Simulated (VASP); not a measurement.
# Mg16HS16 (a cell with a defect) in VASP: single point with PBEsol

Aim: the single point of Mg16HS16 (a cell with a defect) with PBEsol.

Program: VASP 6.6.1. These are calculated values, not measurements. Logs are shortened: lines on timing, memory, paths and dates and some standing lists are left out, and cuts for length are marked.

## Step 1: The cell of the first run

The cell holds a defect, 33 atoms: a = 8.975 Å, b = 8.975 Å, c = 8.975 Å, α = 109.47°, β = 109.47°, γ = 109.47°.

## Step 2: Single point, PBEsol

Contents of INCAR:

```
SYSTEM = Mg16HS16
PREC     = Accurate       ! precision mode
ENCUT    = 520            ! plane-wave cutoff, eV
EDIFF    = 1E-7           ! SCF threshold, eV
ISMEAR   = -1             ! smearing method
SIGMA    = 0.01           ! smearing width, eV
LREAL    = Auto         
LASPH    = .True.         ! aspherical terms in the spheres
NELM     = 80             ! most SCF steps
ALGO     = Normal         ! electronic algorithm
ISIF     = 2              ! what is computed and relaxed
LWAVE    = .False.        ! write WAVECAR
LCHARG   = .True.         ! write CHGCAR
GGA      = PS             ! functional
LELF     = .True.         ! ELF
LVHAR    = .True.       
NBANDS   = 86             ! bands
NELECT   = 128.0
```

Contents of KPOINTS:

```
Automatic mesh
0
Gamma
  2 2 2
  0.5 0.5 0.5
```

Contents of POSCAR:

```
Mg16HS16
1.0
   -5.1819025643      5.1819025643      5.1819025643
    5.1819025643     -5.1819025643      5.1819025643
    5.1819025643      5.1819025643     -5.1819025643
Mg S H
16 16 1
Direct
    0.0014374745      0.0003877093      0.0031443933
   -0.0043945878      0.2432021928      0.7532333431
   -0.0191234144      0.5125888376      0.4948018060
    0.0011385013      0.7487411999      0.2511691653
    0.2528740705      0.0004737184      0.7546349463
    0.2649854701      0.2284865936      0.4948080931
    0.2535799853      0.5011785442      0.2543376576
    0.2480165133      0.7556039070      0.0049382779
    0.5024111102     -0.0028831028      0.5008295964
    0.5011366558      0.2487377438      0.2511694628
    0.5079983457      0.4956167848      0.0049368829
    0.5087388656      0.7563374895      0.7532511104
    0.7518579288     -0.0005403057      0.2543483880
    0.7527917327      0.2490387269      0.0031522700
    0.7528700886      0.5004698312      0.7546344890
    0.7495111350      0.7500139524      0.5008343482
    0.0029463521      0.0001283072      0.5039137325
    0.0119556319      0.2595628469      0.2728326457
    0.0021753023      0.4982909893      0.0028409206
    0.0016463982      0.7519514676      0.7548930228
    0.2508521175     -0.0055098919      0.2466337277
    0.2506913046      0.2497789011      0.0028457124
    0.2480266690      0.4956148975      0.7449647608
    0.2520569582      0.7500654130      0.5039141696
    0.5032359293     -0.0006523653      0.0028282422
    0.5043575850      0.2492477532      0.7548991057
    0.5024633527      0.4996591312      0.5039193444
    0.4961931936      0.7438015222      0.2412862702
    0.7522578364     -0.0001435270      0.7533946003
    0.7525287960      0.2505460212      0.5039111115
    0.7468835702      0.4984588307      0.2466351093
    0.7517498588      0.7508428669      0.0028342004
    0.1504192620      0.3980245816      0.5498118365
```

Potentials or basis: VASP PAW PBE potentials, release 64 (Mg, S, H).

On the command line:

```console
$ cat potpaw_PBE.64/Mg/POTCAR potpaw_PBE.64/S/POTCAR potpaw_PBE.64/H/POTCAR > POTCAR
$ mpirun -np 1 vasp_std > vasp.out
```

OUTCAR:

```text
SYSTEM = Mg16HS16
   PREC = Accurate
   ENCUT = 520
   EDIFF = 1E-7
   ISMEAR = -1
   LREAL = Auto
   LASPH = .True.
   NELM = 80
   ISIF = 2
   GGA = PS
   NELECT = 128.0

 ion  position               nearest neighbor table
   1  0.001  0.000  0.003-  20 2.57  29 2.58  32 2.59  21 2.59  22 2.59  18 2.69   8 3.60  12 3.61
                             2 3.61   6 3.61  14 3.64
   2  0.996  0.243  0.753-  29 2.52  22 2.58  19 2.58  17 2.59  30 2.59  23 2.66   1 3.61  14 3.61
                            16 3.61   9 3.61  13 3.66
   3  0.981  0.513  0.495-  33 2.12  31 2.43  20 2.49  30 2.60  24 2.60  18 2.64  23 2.77  16 3.44
                            10 3.52   4 3.52  15 3.58   5 3.58  14 3.61
   4  0.001  0.749  0.251-  19 2.59  32 2.59  21 2.59  31 2.59  17 2.60  24 2.60   6 3.52   3 3.52
                             8 3.61  11 3.61  15 3.64
   5  0.253  0.000  0.755-  25 2.59  22 2.59  26 2.59  20 2.59  17 2.59  24 2.59   6 3.58   3 3.58
                            11 3.63   8 3.63  10 3.64
   6  0.265  0.228  0.495-  33 2.12  21 2.43  26 2.49  17 2.60  27 2.60  18 2.64  23 2.77   9 3.44
                             4 3.52  10 3.52   5 3.58  15 3.58   1 3.61
   7  0.254  0.501  0.254-  28 2.58  27 2.59  24 2.59  22 2.59  19 2.59  18 2.60  16 3.63   9 3.63
                            12 3.66
   8  0.248  0.756  0.005-  21 2.48  20 2.55  28 2.57  19 2.60  25 2.60  23 2.69   1 3.60   4 3.61
                            10 3.61  15 3.63   5 3.63   9 3.64
   9  0.502  0.997  0.501-  29 2.59  30 2.59  24 2.59  21 2.61  26 2.61  28 2.63   6 3.44   2 3.61
                            12 3.61  16 3.62  13 3.63   7 3.63   8 3.64
  10  0.501  0.249  0.251-  22 2.59  25 2.59  21 2.59  31 2.59  30 2.60  27 2.60   3 3.52   6 3.52
                            11 3.61   8 3.61   5 3.64
  11  0.508  0.496  0.005-  31 2.48  26 2.55  28 2.57  22 2.60  32 2.60  23 2.69  14 3.60  10 3.61
                             4 3.61   5 3.63  15 3.63  16 3.64
  12  0.509  0.756  0.753-  29 2.52  32 2.58  25 2.58  27 2.59  24 2.59  23 2.66   1 3.61  14 3.61
                            16 3.61   9 3.61   7 3.66
  13  0.752  0.999  0.254-  28 2.58  30 2.59  17 2.59  32 2.59  25 2.59  18 2.60   9 3.63  16 3.63
                             2 3.66
  14  0.753  0.249  0.003-  26 2.57  29 2.58  25 2.59  19 2.59  31 2.59  18 2.69  11 3.60  12 3.61
                             2 3.61   3 3.61   1 3.64
  15  0.753  0.500  0.755-  19 2.59  32 2.59  26 2.59  20 2.59  30 2.59  27 2.59   3 3.58   6 3.58
                             8 3.63  11 3.63   4 3.64
  16  0.750  0.750  0.501-  29 2.59  17 2.59  27 2.59  31 2.61  20 2.61  28 2.63   3 3.44   2 3.61
                            12 3.61   9 3.62   7 3.63  13 3.63  11 3.64
  17  0.003  0.000  0.504-   2 2.59  13 2.59   5 2.59  16 2.59   6 2.60   4 2.60
  18  0.012  0.260  0.273-  13 2.60   7 2.60   3 2.64   6 2.64  14 2.69   1 2.69
  19  0.002  0.498  0.003-   2 2.58  14 2.59  15 2.59   4 2.59   7 2.59   8 2.60
  20  0.002  0.752  0.755-   3 2.49   8 2.55   1 2.57  15 2.59   5 2.59  16 2.61
  21  0.251  0.994  0.247-   6 2.43   8 2.48   1 2.59  10 2.59   4 2.59   9 2.61
  22  0.251  0.250  0.003-   2 2.58   1 2.59   5 2.59  10 2.59   7 2.59  11 2.60
  23  0.248  0.496  0.745-  33 1.43   2 2.66  12 2.66  11 2.69   8 2.69   6 2.77   3 2.77
  24  0.252  0.750  0.504-  12 2.59   7 2.59   5 2.59   9 2.59   3 2.60   4 2.60
  25  0.503  0.999  0.003-  12 2.58  14 2.59   5 2.59  10 2.59  13 2.59   8 2.60
  26  0.504  0.249  0.755-   6 2.49  11 2.55  14 2.57   5 2.59  15 2.59   9 2.61
  27  0.502  0.500  0.504-  12 2.59   7 2.59  15 2.59  16 2.59   6 2.60  10 2.60
  28  0.496  0.744  0.241-   8 2.57  11 2.57  13 2.58   7 2.58   9 2.63  16 2.63
  29  0.752  1.000  0.753-   2 2.52  12 2.52   1 2.58  14 2.58  16 2.59   9 2.59
  30  0.753  0.251  0.504-   2 2.59  13 2.59  15 2.59   9 2.59   3 2.60  10 2.60
  31  0.747  0.498  0.247-   3 2.43  11 2.48  14 2.59  10 2.59   4 2.59  16 2.61
  32  0.752  0.751  0.003-  12 2.58   1 2.59  15 2.59   4 2.59  13 2.59  11 2.60
  33  0.150  0.398  0.550-  23 1.43   6 2.12   3 2.12

  LATTYP: Found a body centered cubic cell.
 ALAT       =    10.3638051286

  Lattice vectors:

 A1 = (  -5.1819025643,   5.1819025643,   5.1819025643)
 A2 = (   5.1819025643,  -5.1819025643,   5.1819025643)
 A3 = (   5.1819025643,   5.1819025643,  -5.1819025643)

Analysis of symmetry for initial positions (statically):
=====================================================================
 Subroutine PRICEL returns:
 Original cell was already a primitive cell.

 Routine SETGRP: Setting up the symmetry group for a
 body centered cubic supercell.

 Subroutine GETGRP returns: Found  1 space group operations
 (whereof  1 operations were pure point group operations)
 out of a pool of 48 trial point group operations.

The static configuration has the point symmetry C_1 .

Analysis of symmetry for dynamics (positions and initial velocities):
=====================================================================
 Subroutine PRICEL returns:
 Original cell was already a primitive cell.

 Routine SETGRP: Setting up the symmetry group for a
 body centered cubic supercell.

 Subroutine GETGRP returns: Found  1 space group operations
 (whereof  1 operations were pure point group operations)
 out of a pool of 48 trial point group operations.

The dynamic configuration has the point symmetry C_1 .
[... 101 lines left out ...]
     0.000000000  0.048244828  0.048244828     0.500000000  0.000000000  0.000000000
     0.048244828  0.000000000  0.048244828     0.000000000  0.500000000  0.000000000
     0.048244828  0.048244828  0.000000000     0.000000000  0.000000000  0.500000000

  Length of vectors
     0.068228491  0.068228491  0.068228491

  Shift w.r.t. Gamma in fractional coordinates (k-lattice)
     0.500000000  0.500000000  0.500000000

 Subroutine IBZKPT returns following result:
 ===========================================

 Found      4 irreducible k-points:

 Following reciprocal coordinates:
            Coordinates               Weight
  0.250000  0.250000  0.250000      2.000000
 -0.250000  0.250000  0.250000      2.000000
  0.250000 -0.250000  0.250000      2.000000
  0.250000  0.250000 -0.250000      2.000000
   k-points           NKPTS =      4   k-points in BZ     NKDIM =      4   number of bands    NBANDS=     86
   number of dos      NEDOS =    301   number of ions     NIONS =     33
   total plane-waves  NPLWV = 343000
   dimension x,y,z NGX =    70 NGY =   70 NGZ =   70
   dimension x,y,z NGXF=   140 NGYF=  140 NGZF=  140
   ions per type =              16  16   1
   NGX,Y,Z   is equivalent  to a cutoff of  12.97, 12.97, 12.97 a.u.
   NGXF,Y,Z  is equivalent  to a cutoff of  25.93, 25.93, 25.93 a.u.
 SYSTEM =  Mg16HS16
   PREC   = accura    normal or accurate (medium, high low for compatibility)
   ISTART =      0    job   : 0-new  1-cont  2-samecut
   ICHARG =      2    charge: 1-file 2-atom 10-const
   ISPIN  =      1    spin polarized calculation?
   LNONCOLLINEAR =      F non collinear calculations
   LSORBIT =      F    spin-orbit coupling
   LASPH  =      T    aspherical Exc in radial PAW
   ENCUT  =  520.0 eV  38.22 Ry    6.18 a.u.  16.69 16.69 16.69*2*pi/ulx,y,z
   NELM   =     80;   NELMIN=  2; NELMDL= -5     # of ELM steps
   EDIFF  = 0.1E-06   stopping-criterion for ELM
   LREAL  =      T    real-space projection
   EDIFFG = 0.1E-05   stopping-criterion for IOM
   NSW    =      0    number of steps for IOM
   IBRION =     -1    ionic relax: 0-MD 1-quasi-New 2-CG
   NFREE  =      0    steps in history (QN), initial steepest desc. (CG)
   ISIF   =      2    stress and relaxation
   ISYM   =      2    0-nonsym 1-usesym 2-fastsym
   POTIM  = 0.5000    time-step for ionic-motion
   TEBEG  =    0.0;   TEEND  =   0.0 temperature during run
   PSTRESS=    0.0 pullay stress
   NELECT =     128.0000    total number of electrons
   NUPDOWN=      -1.0000    fix difference up-down
   EMIN   =  10.00;   EMAX   =-10.00  energy-range for DOS
   EFERMI =   0.00;   METHOD = LEGACY
   ISMEAR =    -1;   SIGMA  =   0.01  broadening in eV -4-tet -1-fermi 0-gaus
   EFERMI_NEDOS =   21; number of points for ismear=-14 and -15
   IALGO  =     38    algorithm
   IMIX   =      4    mixing-type and parameters
     AMIX     =   0.40;   BMIX     =  1.00
     AMIX_MAG =   1.60;   BMIX_MAG =  1.00
  volume/ion in A,a.u.               =      16.87       113.82
  Fermi-wavevector in a.u.,A,eV,Ry     =   1.003003  1.895401 13.687666  1.006015
  Thomas-Fermi vector in A             =   2.135527
   LORBIT       =      0    0 simple, 1 ext, 2 COOP (PROOUT), +10 PAW based schemes
   GGA     = PS    functional components
   LHFCALC =     F    Hartree Fock is set to
   AEXX    =    0.0000 exact exchange contribution
   IVDW    =     0    specifies the selected vdW correction
   LEPSILON=     F    determine dielectric tensor
   LRPA    =     F    only Hartree local field effects (RPA)
 non-spin polarized calculation
  energy-cutoff  :      520.00
  volume of cell :      556.58
 maximum number of plane-waves:     15043
 NGX is ok and might be reduce to    70
   NGX = 33   NGY = 33   NGZ = 33

 number of electron     127.9999998 magnetization

 Free energy of the ion-electron system (eV)
  ---------------------------------------------------
  ext. energy  EPLUGINS =         0.00000000
  ---------------------------------------------------
  free energy    TOTEN  =      -152.36393089 eV

  energy without entropy =     -152.36393089  energy(sigma->0) =     -152.36393089

 E-fermi :   3.7876     XC(G=0):  -9.8798

 val. band max:        3.5193972456   @ k =   0.2500   0.2500   0.2500
 cond. band min:       6.9195687011   @ k =   0.2500   0.2500  -0.2500
 fundamental gap:      3.4001714554
 Fermi energy:         3.7875574790

 k-point     1 :       0.2500    0.2500    0.2500
  band No.  band energies     occupation
      1      -9.4917      2.00000
      2      -8.3785      2.00000
      3      -8.3762      2.00000
      4      -8.3243      2.00000
      5      -7.9268      2.00000
      6      -7.5664      2.00000
[... 305 lines left out ...]
     75       9.0306      0.00000
     76       9.0688      0.00000
 [bands above 76 left out]

------------------------ aborting loop because EDIFF is reached ----------------------------------------

  FORCE on cell =-STRESS in cart. coord.  units (eV):
  Direction    XX          YY          ZZ          XY          YZ          ZX
  --------------------------------------------------------------------------------------
  -------------------------------------------------------------------------------------
  Total       -5.6803146     -5.6900730     -8.3203742     -2.8837150     -0.0009410      0.0013169
  in kB      -16.3514116    -16.3795023    -23.9511143     -8.3010914     -0.0027088      0.0037909
  external PRESSURE =     -18.8940094 kB  Pullay stress =       0.0000000 kB

 VOLUME and BASIS-vectors are now :
 -----------------------------------------------------------------------------
  energy-cutoff  :      520.00
  volume of cell :      556.58
      direct lattice vectors                 reciprocal lattice vectors
    -5.181902564  5.181902564  5.181902564     0.000000000  0.096489657  0.096489657
     5.181902564 -5.181902564  5.181902564     0.096489657  0.000000000  0.096489657
     5.181902564  5.181902564 -5.181902564     0.096489657  0.096489657  0.000000000

 POSITION                                       TOTAL-FORCE (eV/Angst)
 -----------------------------------------------------------------------------------
      0.01085      0.02173     -0.00684         0.021844      0.002632      0.000220
      0.00430      7.80206      2.51620         0.002032      0.001697      0.025623
      0.13739      4.99064      5.17498         0.001372      0.019529      0.000697
      5.17554     -2.57247      2.58427         0.005989      0.006934      0.000071
      2.60253      5.21836     -2.59762        -0.004596     -0.004923     -0.000049
      2.37491      2.75318     -0.00692         0.020316      0.002071      0.000412
[... 25 lines left out ...]
      0.00999      0.01939      7.77160         0.011748     -0.023534     -0.024656
      4.13214      1.56600     -0.00709        -0.047266     -0.047035      0.000525
 -----------------------------------------------------------------------------------
    total drift:                                0.007009      0.003734     -0.007942

  FREE ENERGIE OF THE ION-ELECTRON SYSTEM (eV)
  ---------------------------------------------------
  free  energy   TOTEN  =      -152.3639308900 eV

  energy  without entropy=     -152.3639308900  energy(sigma->0) =     -152.36393089
```

Wall time 8 min (1 thread of AMD EPYC 7R13 (Zen 3), shared host); peak memory 0.7 GiB.

What came out:

| Quantity | Value |
| --- | --- |
| Free energy | -152.3639 eV |
| Largest force | 0.187 eV/Å |

Forces in eV/Å, atoms in the order of the input:
```
Mg   0.022  0.003  0.000
Mg   0.002  0.002  0.026
Mg   0.001  0.020  0.001
Mg   0.006  0.007  0.000
Mg  -0.005 -0.005  0.000
Mg   0.020  0.002  0.000
Mg  -0.002 -0.003 -0.004
Mg  -0.036 -0.005  0.000
Mg  -0.007 -0.004  0.000
Mg   0.006  0.007  0.000
Mg  -0.005 -0.035  0.000
Mg   0.001  0.001 -0.026
Mg  -0.003 -0.003  0.004
Mg   0.001  0.021  0.000
Mg  -0.004 -0.005  0.000
Mg  -0.004 -0.006  0.000
S   -0.014  0.002  0.043
S   -0.100 -0.101  0.000
S   -0.024  0.011  0.024
S   -0.011 -0.033  0.000
S    0.039  0.039  0.001
S    0.012 -0.024  0.025
S    0.133  0.132  0.000
S    0.002 -0.015 -0.043
S   -0.026  0.011 -0.025
S   -0.035 -0.012  0.000
S   -0.016  0.001 -0.044
S    0.033  0.033  0.001
S    0.010  0.008 -0.002
S    0.002 -0.015  0.044
S    0.037  0.039  0.000
S    0.012 -0.024 -0.025
H   -0.047 -0.047  0.001
```

Caveat: the cell carries a net charge on a neutralising background, which shifts energy and pressure; the cell is charged against a uniform background, so pressure and absolute levels hang on convention; the PAW data sets were made with another functional, which shifts forces and pressure a little.
